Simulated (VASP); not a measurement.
# HfZrCN (R3m) in VASP: notebook

Runs on HfZrCN. Level: PBEsol. Tasks: single point.

Everything below comes from runs of VASP 6.6.1. Logs are shortened: lines on timing, memory, paths and dates and some standing lists are left out, and cuts for length are marked.

### Step 1. The cell of the first run

It takes space group R3m (No. 160, trigonal). Conventional cell: a = 3.231 Å, b = 3.231 Å, c = 15.867 Å, α = 90.00°, β = 90.00°, γ = 120.00°. Within 3.0 Å of Hf (site symmetry 3m) lie 3 C at 2.26 Å and 3 N at 2.27 Å. Zr (site symmetry 3m) has 3 C at 2.29 Å and 3 N at 2.32 Å within 3.0 Å. Within 3.0 Å of N (site symmetry 3m) lie 3 Hf at 2.27 Å and 3 Zr at 2.32 Å. Within 3.0 Å of C (site symmetry 3m) lie 3 Hf at 2.26 Å and 3 Zr at 2.29 Å.

### Step 2. Single point, PBEsol (11.95 Å³/atom)

File INCAR:

```
SYSTEM = HfZrCN
PREC = Accurate
ENCUT = 600
EDIFF = 1E-6
ISMEAR = -1
SIGMA = 0.05
LREAL = .FALSE.
LASPH = .TRUE.
NELM = 120
ALGO = Normal
ISIF = 2
LWAVE = .FALSE.
LCHARG = .FALSE.
GGA = PS
NBANDS = 24
GGA_COMPAT = .FALSE.
```

File KPOINTS:

```
regular mesh
0
G
  9 9 9
  0 0 0
```

File POSCAR:

```
HfZrCN
1.0
    1.6154746226      0.9326947082      5.2891619634
   -1.6154746226      0.9326947082      5.2891619634
    0.0000000000     -1.8653894165      5.2891619634
Hf Zr N C
1 1 1 1
Direct
    0.0009570000      0.0009570000      0.0009570000
    0.4987010000      0.4987010000      0.4987010000
    0.2524000000      0.2524000000      0.2524000000
    0.7479410000      0.7479410000      0.7479410000
```

Potentials or basis: VASP PAW PBE potentials, release 64 (Hf_pv, Zr_sv, N, C).

Started as:

```sh
$ cat potpaw_PBE.64/Hf_pv/POTCAR potpaw_PBE.64/Zr_sv/POTCAR potpaw_PBE.64/N/POTCAR potpaw_PBE.64/C/POTCAR > POTCAR
$ mpirun -np 1 vasp_std > vasp.out
```

OUTCAR:

```text
SYSTEM = HfZrCN
   PREC = Accurate
   ENCUT = 600
   EDIFF = 1E-6
   ISMEAR = -1
   LREAL = .FALSE.
   LASPH = .TRUE.
   NELM = 120
   ISIF = 2
   GGA = PS

 ion  position               nearest neighbor table
   1  0.001  0.001  0.001-   4 2.26   4 2.26   4 2.26   3 2.27   3 2.27   3 2.27   2 3.21   2 3.21
                             2 3.21   2 3.27   2 3.27   2 3.27
   2  0.499  0.499  0.499-   4 2.29   4 2.29   4 2.29   3 2.32   3 2.32   3 2.32   1 3.21   1 3.21
                             1 3.21   1 3.27   1 3.27   1 3.27
   3  0.252  0.252  0.252-   1 2.27   1 2.27   1 2.27   2 2.32   2 2.32   2 2.32
   4  0.748  0.748  0.748-   1 2.26   1 2.26   1 2.26   2 2.29   2 2.29   2 2.29

  LATTYP: Found a trigonal (rhomboedric) cell.
 ALAT       =     5.6084678790
 COS(alpha) =     0.8340635472

  Lattice vectors:

 A1 = (   1.6154746226,   0.9326947082,   5.2891619634)
 A2 = (  -1.6154746226,   0.9326947082,   5.2891619634)
 A3 = (   0.0000000000,  -1.8653894165,   5.2891619634)

Analysis of symmetry for initial positions (statically):
=====================================================================
 Subroutine PRICEL returns:
 Original cell was already a primitive cell.

 Routine SETGRP: Setting up the symmetry group for a
 trigonal (rhombohedral) supercell.

 Subroutine GETGRP returns: Found  6 space group operations
 (whereof  6 operations were pure point group operations)
 out of a pool of 12 trial point group operations.

The static configuration has the point symmetry C_3v.

Analysis of symmetry for dynamics (positions and initial velocities):
=====================================================================
 Subroutine PRICEL returns:
 Original cell was already a primitive cell.

 Routine SETGRP: Setting up the symmetry group for a
 trigonal (rhombohedral) supercell.

 Subroutine GETGRP returns: Found  6 space group operations
 (whereof  6 operations were pure point group operations)
 out of a pool of 12 trial point group operations.

The dynamic configuration has the point symmetry C_3v.

 Subroutine INISYM returns: Found  6 space group operations
 (whereof  6 operations are pure point group operations),
 and found     1 'primitive' translations

----------------------------------------------------------------------------------------

                                     Primitive cell

  volume of cell :      47.8165

  direct lattice vectors                    reciprocal lattice vectors
     1.615474623  0.932694708  5.289161963     0.309506564  0.178693698  0.063021956
    -1.615474623  0.932694708  5.289161963    -0.309506564  0.178693698  0.063021956
     0.000000000 -1.865389417  5.289161963     0.000000000 -0.357387396  0.063021956

  length of vectors
     5.608467879  5.608467879  5.608467879     0.362901527  0.362901527  0.362901527

  position of ions in fractional coordinates (direct lattice)
     0.000957000  0.000957000  0.000957000
     0.498701000  0.498701000  0.498701000
     0.252400000  0.252400000  0.252400000
     0.747941000  0.747941000  0.747941000

  ion indices of the primitive-cell ions
   primitive index   ion index
                 1           1
                 2           2
                 3           3
                 4           4

----------------------------------------------------------------------------------------

 KPOINTS: regular mesh

Automatic generation of k-mesh.
 Grid dimensions read from file:
 generate k-points for:    9    9    9

 Generating k-lattice:

  Cartesian coordinates                     Fractional coordinates (reciprocal lattice)
     0.034389618  0.019854855  0.007002440     0.111111111  0.000000000  0.000000000
    -0.034389618  0.019854855  0.007002440     0.000000000  0.111111111  0.000000000
     0.000000000 -0.039709711  0.007002440     0.000000000  0.000000000  0.111111111

  Length of vectors
     0.040322392  0.040322392  0.040322392

  Shift w.r.t. Gamma in fractional coordinates (k-lattice)
     0.000000000  0.000000000  0.000000000

 Subroutine IBZKPT returns following result:
 ===========================================

 Found     85 irreducible k-points:

 Following reciprocal coordinates:
            Coordinates               Weight
  0.000000  0.000000  0.000000      1.000000
  0.111111 -0.000000  0.000000      6.000000
  0.222222 -0.000000  0.000000      6.000000
  0.333333 -0.000000  0.000000      6.000000
  0.444444 -0.000000  0.000000      6.000000
  0.111111  0.111111  0.000000      6.000000
[... 16 lines left out ...]
 -0.333333  0.333333  0.000000      6.000000
  0.444444  0.444444  0.000000      6.000000
 [... further k-points ...]
   k-points           NKPTS =     85   k-points in BZ     NKDIM =     85   number of bands    NBANDS=     24
   number of dos      NEDOS =    301   number of ions     NIONS =      4
   total plane-waves  NPLWV = 110592
   dimension x,y,z NGX =    48 NGY =   48 NGZ =   48
   dimension x,y,z NGXF=    96 NGYF=   96 NGZF=   96
   ions per type =               1   1   1   1
   NGX,Y,Z   is equivalent  to a cutoff of  14.23, 14.23, 14.23 a.u.
   NGXF,Y,Z  is equivalent  to a cutoff of  28.46, 28.46, 28.46 a.u.
 SYSTEM =  HfZrCN
   PREC   = accura    normal or accurate (medium, high low for compatibility)
   ISTART =      0    job   : 0-new  1-cont  2-samecut
   ICHARG =      2    charge: 1-file 2-atom 10-const
   ISPIN  =      1    spin polarized calculation?
   LNONCOLLINEAR =      F non collinear calculations
   LSORBIT =      F    spin-orbit coupling
   LASPH  =      T    aspherical Exc in radial PAW
   ENCUT  =  600.0 eV  44.10 Ry    6.64 a.u.  11.20 11.20 11.20*2*pi/ulx,y,z
   NELM   =    120;   NELMIN=  2; NELMDL= -5     # of ELM steps
   EDIFF  = 0.1E-05   stopping-criterion for ELM
   LREAL  =      F    real-space projection
   EDIFFG = 0.1E-04   stopping-criterion for IOM
   NSW    =      0    number of steps for IOM
   IBRION =     -1    ionic relax: 0-MD 1-quasi-New 2-CG
   NFREE  =      0    steps in history (QN), initial steepest desc. (CG)
   ISIF   =      2    stress and relaxation
   ISYM   =      2    0-nonsym 1-usesym 2-fastsym
   POTIM  = 0.5000    time-step for ionic-motion
   TEBEG  =    0.0;   TEEND  =   0.0 temperature during run
   PSTRESS=    0.0 pullay stress
   NELECT =      31.0000    total number of electrons
   NUPDOWN=      -1.0000    fix difference up-down
   EMIN   =  10.00;   EMAX   =-10.00  energy-range for DOS
   EFERMI =   0.00;   METHOD = LEGACY
   ISMEAR =    -1;   SIGMA  =   0.05  broadening in eV -4-tet -1-fermi 0-gaus
   EFERMI_NEDOS =   21; number of points for ismear=-14 and -15
   IALGO  =     38    algorithm
   IMIX   =      4    mixing-type and parameters
     AMIX     =   0.40;   BMIX     =  1.00
     AMIX_MAG =   1.60;   BMIX_MAG =  1.00
  volume/ion in A,a.u.               =      11.95        80.67
  Fermi-wavevector in a.u.,A,eV,Ry     =   1.416890  2.677534 27.314748  2.007577
  Thomas-Fermi vector in A             =   2.538177
   LORBIT       =      0    0 simple, 1 ext, 2 COOP (PROOUT), +10 PAW based schemes
   GGA     = PS    functional components
   LHFCALC =     F    Hartree Fock is set to
   AEXX    =    0.0000 exact exchange contribution
   IVDW    =     0    specifies the selected vdW correction
   LEPSILON=     F    determine dielectric tensor
   LRPA    =     F    only Hartree local field effects (RPA)
 non-spin polarized calculation
  energy-cutoff  :      600.00
  volume of cell :       47.82
 maximum number of plane-waves:      1617
 NGX is ok and might be reduce to    48
   NGX = 23   NGY = 23   NGZ = 23

 number of electron      31.0000000 magnetization

 Free energy of the ion-electron system (eV)
  ---------------------------------------------------
  ext. energy  EPLUGINS =         0.00000000
  ---------------------------------------------------
  free energy    TOTEN  =       -43.85322724 eV

  energy without entropy =      -43.84309547  energy(sigma->0) =      -43.84816135

 E-fermi :   9.2522     XC(G=0): -12.6883

 val. band max:        9.1891373802   @ k =  -0.3333   0.2222   0.1111
 cond. band min:       9.2794496942   @ k =  -0.4444   0.3333   0.0000
 fundamental gap:      0.0903123140
 Fermi energy:         9.2521600242

 k-point     1 :       0.0000    0.0000    0.0000
  band No.  band energies     occupation
      1     -39.5527      2.00000
      2     -21.5102      2.00000
      3     -21.0571      2.00000
      4     -21.0571      2.00000
      5     -17.7924      2.00000
      6     -17.3171      2.00000
[... 16 lines left out ...]
     23      13.4480      0.00000
     24      14.0060      0.00000

 k-point     2 :       0.1111   -0.0000    0.0000
  band No.  band energies     occupation
      1     -39.5414      2.00000
      2     -21.4889      2.00000
      3     -21.1363      2.00000
      4     -21.0740      2.00000
      5     -17.7800      2.00000
      6     -17.4259      2.00000
[... 16 lines left out ...]
     23      13.6258      0.00000
     24      14.8110      0.00000

 k-point     3 :       0.2222   -0.0000    0.0000
  band No.  band energies     occupation
      1     -39.5126      2.00000
      2     -21.4355      2.00000
      3     -21.3303      2.00000
      4     -21.1166      2.00000
      5     -17.7503      2.00000
      6     -17.6883      2.00000
[... 16 lines left out ...]
     23      14.1438      0.00000
     24      16.5109      0.00000
[... 514 lines left out ...]
 k-point    23 :      -0.3333    0.3333    0.0000
  band No.  band energies     occupation
      1     -39.4424      2.00000
      2     -21.5139      2.00000
      3     -21.5000      2.00000
      4     -21.3161      2.00000
      5     -17.9181      2.00000
      6     -17.8992      2.00000
[... 16 lines left out ...]
     23      16.5526      0.00000
     24      17.1192      0.00000

 k-point    24 :       0.4444    0.4444    0.0000
  band No.  band energies     occupation
      1     -39.4577      2.00000
      2     -21.6930      2.00000
      3     -21.3487      2.00000
      4     -21.1976      2.00000
      5     -18.1277      2.00000
      6     -17.6470      2.00000
[... 16 lines left out ...]
     23      15.0545      0.00000
     24      16.8429      0.00000

 [... further k-points ...]

------------------------ aborting loop because EDIFF is reached ----------------------------------------

  FORCE on cell =-STRESS in cart. coord.  units (eV):
  Direction    XX          YY          ZZ          XY          YZ          ZX
  --------------------------------------------------------------------------------------
  -------------------------------------------------------------------------------------
  Total        0.6275061      0.6275061      0.5665399      0.0000000     -0.0000000      0.0000000
  in kB       21.0257161     21.0257161     18.9829313      0.0000000     -0.0000000      0.0000000
  external PRESSURE =      20.3447879 kB  Pullay stress =       0.0000000 kB

 VOLUME and BASIS-vectors are now :
 -----------------------------------------------------------------------------
  energy-cutoff  :      600.00
  volume of cell :       47.82
      direct lattice vectors                 reciprocal lattice vectors
     1.615474623  0.932694708  5.289161963     0.309506564  0.178693698  0.063021956
    -1.615474623  0.932694708  5.289161963    -0.309506564  0.178693698  0.063021956
     0.000000000 -1.865389417  5.289161963     0.000000000 -0.357387396  0.063021956

 POSITION                                       TOTAL-FORCE (eV/Angst)
 -----------------------------------------------------------------------------------
      0.00000     -0.00000      0.01519         0.000000      0.000000     -0.165458
      0.00000     -0.00000      7.91313         0.000000     -0.000000      0.185186
      0.00000     -0.00000      4.00495         0.000000      0.000000     -0.163375
      0.00000     -0.00000     11.86794         0.000000     -0.000000      0.143648
 -----------------------------------------------------------------------------------
    total drift:                               -0.000000     -0.000000     -0.000087

  FREE ENERGIE OF THE ION-ELECTRON SYSTEM (eV)
  ---------------------------------------------------
  free  energy   TOTEN  =       -43.8532272436 eV

  energy  without entropy=      -43.8430954658  energy(sigma->0) =      -43.84816135
```

It took 3.4 min on 1 thread of Intel Xeon Platinum 8488C (Sapphire Rapids), shared host; peak memory 0.41 GiB.

What came out:

| Item | Value |
| --- | --- |
| Free energy | -43.8532 eV |
| Pressure | 2.0 GPa |
| Largest force | 0.185 eV/Å |
| Band gap on the k mesh | zero (an odd number of electrons rules out a gap without spin polarisation) |

Forces on the atoms (eV/Å):
```
Hf   0.000  0.000 -0.165
Zr   0.000  0.000  0.185
N    0.000  0.000 -0.163
C    0.000  0.000  0.144
```

Stress tensor (GPa, compression positive):
```
2.10 0.00 0.00
0.00 2.10 0.00
0.00 0.00 1.90
```

Levels at points of the mesh, in eV from the Fermi level:
| k point | band 13 | band 14 | band 15 | band 16 | band 17 | band 18 | band 19 | band 20 |
| --- | --- | --- | --- | --- | --- | --- | --- | --- |
| (0.00, 0.00, 0.00) | -1.12 | -0.89 | -0.89 | 0.22 | 0.25 | 0.25 | 2.32 | 2.32 |

Caveat: the PAW data sets were made with another functional, which shifts forces and pressure a little; spin-orbit coupling is left out, which moves the levels of the heavy elements.

### Step 3. Single point, PBEsol (12.20 Å³/atom)

This run uses another cell than the first one, of 12.20 Å³/atom.

File INCAR:

```
SYSTEM = HfZrCN
PREC     = Accurate       ! precision mode
ENCUT    = 600            ! plane-wave cutoff, eV
EDIFF    = 1E-6           ! SCF threshold, eV
ISMEAR   = -1             ! smearing method
SIGMA    = 0.05           ! smearing width, eV
LREAL    = .False.        ! projectors in reciprocal space
LASPH    = .True.         ! aspherical terms in the spheres
NELM     = 120            ! most SCF steps
ALGO     = Normal         ! electronic algorithm
ISIF     = 2              ! what is computed and relaxed
LWAVE    = .False.        ! write WAVECAR
LCHARG   = .True.         ! write CHGCAR
GGA      = PS             ! functional
LELF     = .True.         ! ELF
LVHAR    = .True.       
NBANDS   = 24             ! bands
GGA_COMPAT= .False.
```

File KPOINTS:

```
Automatic mesh
0
Gamma
  9 9 9
  0 0 0
```

File POSCAR:

```
HfZrCN
1.0
    1.6266161789      0.9391272888      5.3256400952
   -1.6266161789      0.9391272888      5.3256400952
    0.0000000000     -1.8782545776      5.3256400952
Hf Zr N C
1 1 1 1
Direct
    0.0009570000      0.0009570000      0.0009570000
    0.4987010000      0.4987010000      0.4987010000
    0.2524000000      0.2524000000      0.2524000000
    0.7479410000      0.7479410000      0.7479410000
```

Potentials or basis: VASP PAW PBE potentials, release 64 (Hf_pv, Zr_sv, N, C).

Started as:

```sh
$ cat potpaw_PBE.64/Hf_pv/POTCAR potpaw_PBE.64/Zr_sv/POTCAR potpaw_PBE.64/N/POTCAR potpaw_PBE.64/C/POTCAR > POTCAR
$ mpirun -np 1 vasp_std > vasp.out
```

Run time: 3.4 min. Hardware: 1 thread of Intel Xeon Platinum 8488C (Sapphire Rapids), shared host; peak memory 0.41 GiB.

Results (log left out):

| Property | Result |
| --- | --- |
| Free energy | -43.8501 eV |
| Pressure | -3.3 GPa |
| Largest force | 0.142 eV/Å |
| Band gap on the k mesh | zero (an odd number of electrons rules out a gap without spin polarisation) |

Forces in eV/Å, atoms in the order of the input:
```
Hf   0.000  0.000 -0.102
Zr   0.000  0.000  0.119
N    0.000  0.000 -0.142
C    0.000  0.000  0.125
```

Stress tensor (GPa, compression positive):
```
-3.26  0.00  0.00
 0.00 -3.26  0.00
 0.00  0.00 -3.48
```

Levels at points of the mesh, in eV from the Fermi level:
| k point | band 12 | band 13 | band 14 | band 15 | band 16 | band 17 | band 18 | band 19 | band 20 | band 21 |
| --- | --- | --- | --- | --- | --- | --- | --- | --- | --- | --- |
| (0.00, 0.00, 0.00) | -4.71 | -1.12 | -0.88 | -0.88 | 0.22 | 0.25 | 0.25 | 2.26 | 2.26 | 3.85 |

Caveat: the cell stands under tension; the PAW data sets were made with another functional, which shifts forces and pressure a little; spin-orbit coupling is left out, which moves the levels of the heavy elements.

### Step 4. Single point, PBEsol (12.70 Å³/atom)

This run uses another cell than the first one, of 12.70 Å³/atom.

File INCAR:

```
SYSTEM = HfZrCN
ALGO = Normal ; EDIFF = 1E-6
ENCUT = 600 ; GGA = PS
GGA_COMPAT = .False. ; ISIF = 2
ISMEAR = -1 ; LASPH = .True.
LCHARG = .True. ; LELF = .True.
LREAL = .False. ; LVHAR = .True.
LWAVE = .False. ; NBANDS = 24
NELM = 120 ; PREC = Accurate
SIGMA = 0.05
```

File KPOINTS:

```
k-points
0
Gamma
  9 9 9
  0 0 0
```

File POSCAR:

```
HfZrCN
1.0
    1.6484525588      0.9517345286      5.3971337282
   -1.6484525588      0.9517345286      5.3971337282
    0.0000000000     -1.9034690572      5.3971337282
Hf Zr N C
1 1 1 1
Direct
    0.0009570000      0.0009570000      0.0009570000
    0.4987010000      0.4987010000      0.4987010000
    0.2524000000      0.2524000000      0.2524000000
    0.7479410000      0.7479410000      0.7479410000
```

Started as:

```sh
$ cat potpaw_PBE.64/Hf_pv/POTCAR potpaw_PBE.64/Zr_sv/POTCAR potpaw_PBE.64/N/POTCAR potpaw_PBE.64/C/POTCAR > POTCAR
$ mpirun -np 1 vasp_std > vasp.out
```

Run time: 3.2 min. Hardware: 1 thread of Intel Xeon Platinum 8488C (Sapphire Rapids), shared host; peak memory 0.41 GiB.

It converged, with:

```
Free energy            : -43.7520 eV
Pressure               : -12.5 GPa
Largest force          : 0.101 eV/Å
Band gap on the k mesh : zero (an odd number of electrons rules out a gap without spin polarisation)
```

Forces on the atoms (eV/Å):
```
Hf   0.000  0.000  0.013
Zr   0.000  0.000 -0.003
N    0.000  0.000 -0.101
C    0.000  0.000  0.090
```

Stress tensor (GPa, compression positive):
```
-12.41   0.00   0.00
  0.00 -12.41   0.00
  0.00   0.00 -12.65
```

Levels at points of the mesh, in eV from the Fermi level:
```
           k point  band 12  band 13  band 14  band 15  band 16  band 17  band 18  band 19  band 20  band 21
(0.00, 0.00, 0.00)    -4.55    -1.11    -0.87    -0.87     0.21     0.25     0.25     2.15     2.15     3.52
```

Caveat: the cell stands under tension; the PAW data sets were made with another functional, which shifts forces and pressure a little; spin-orbit coupling is left out, which moves the levels of the heavy elements.

(Part 1 of 2 ends here.)
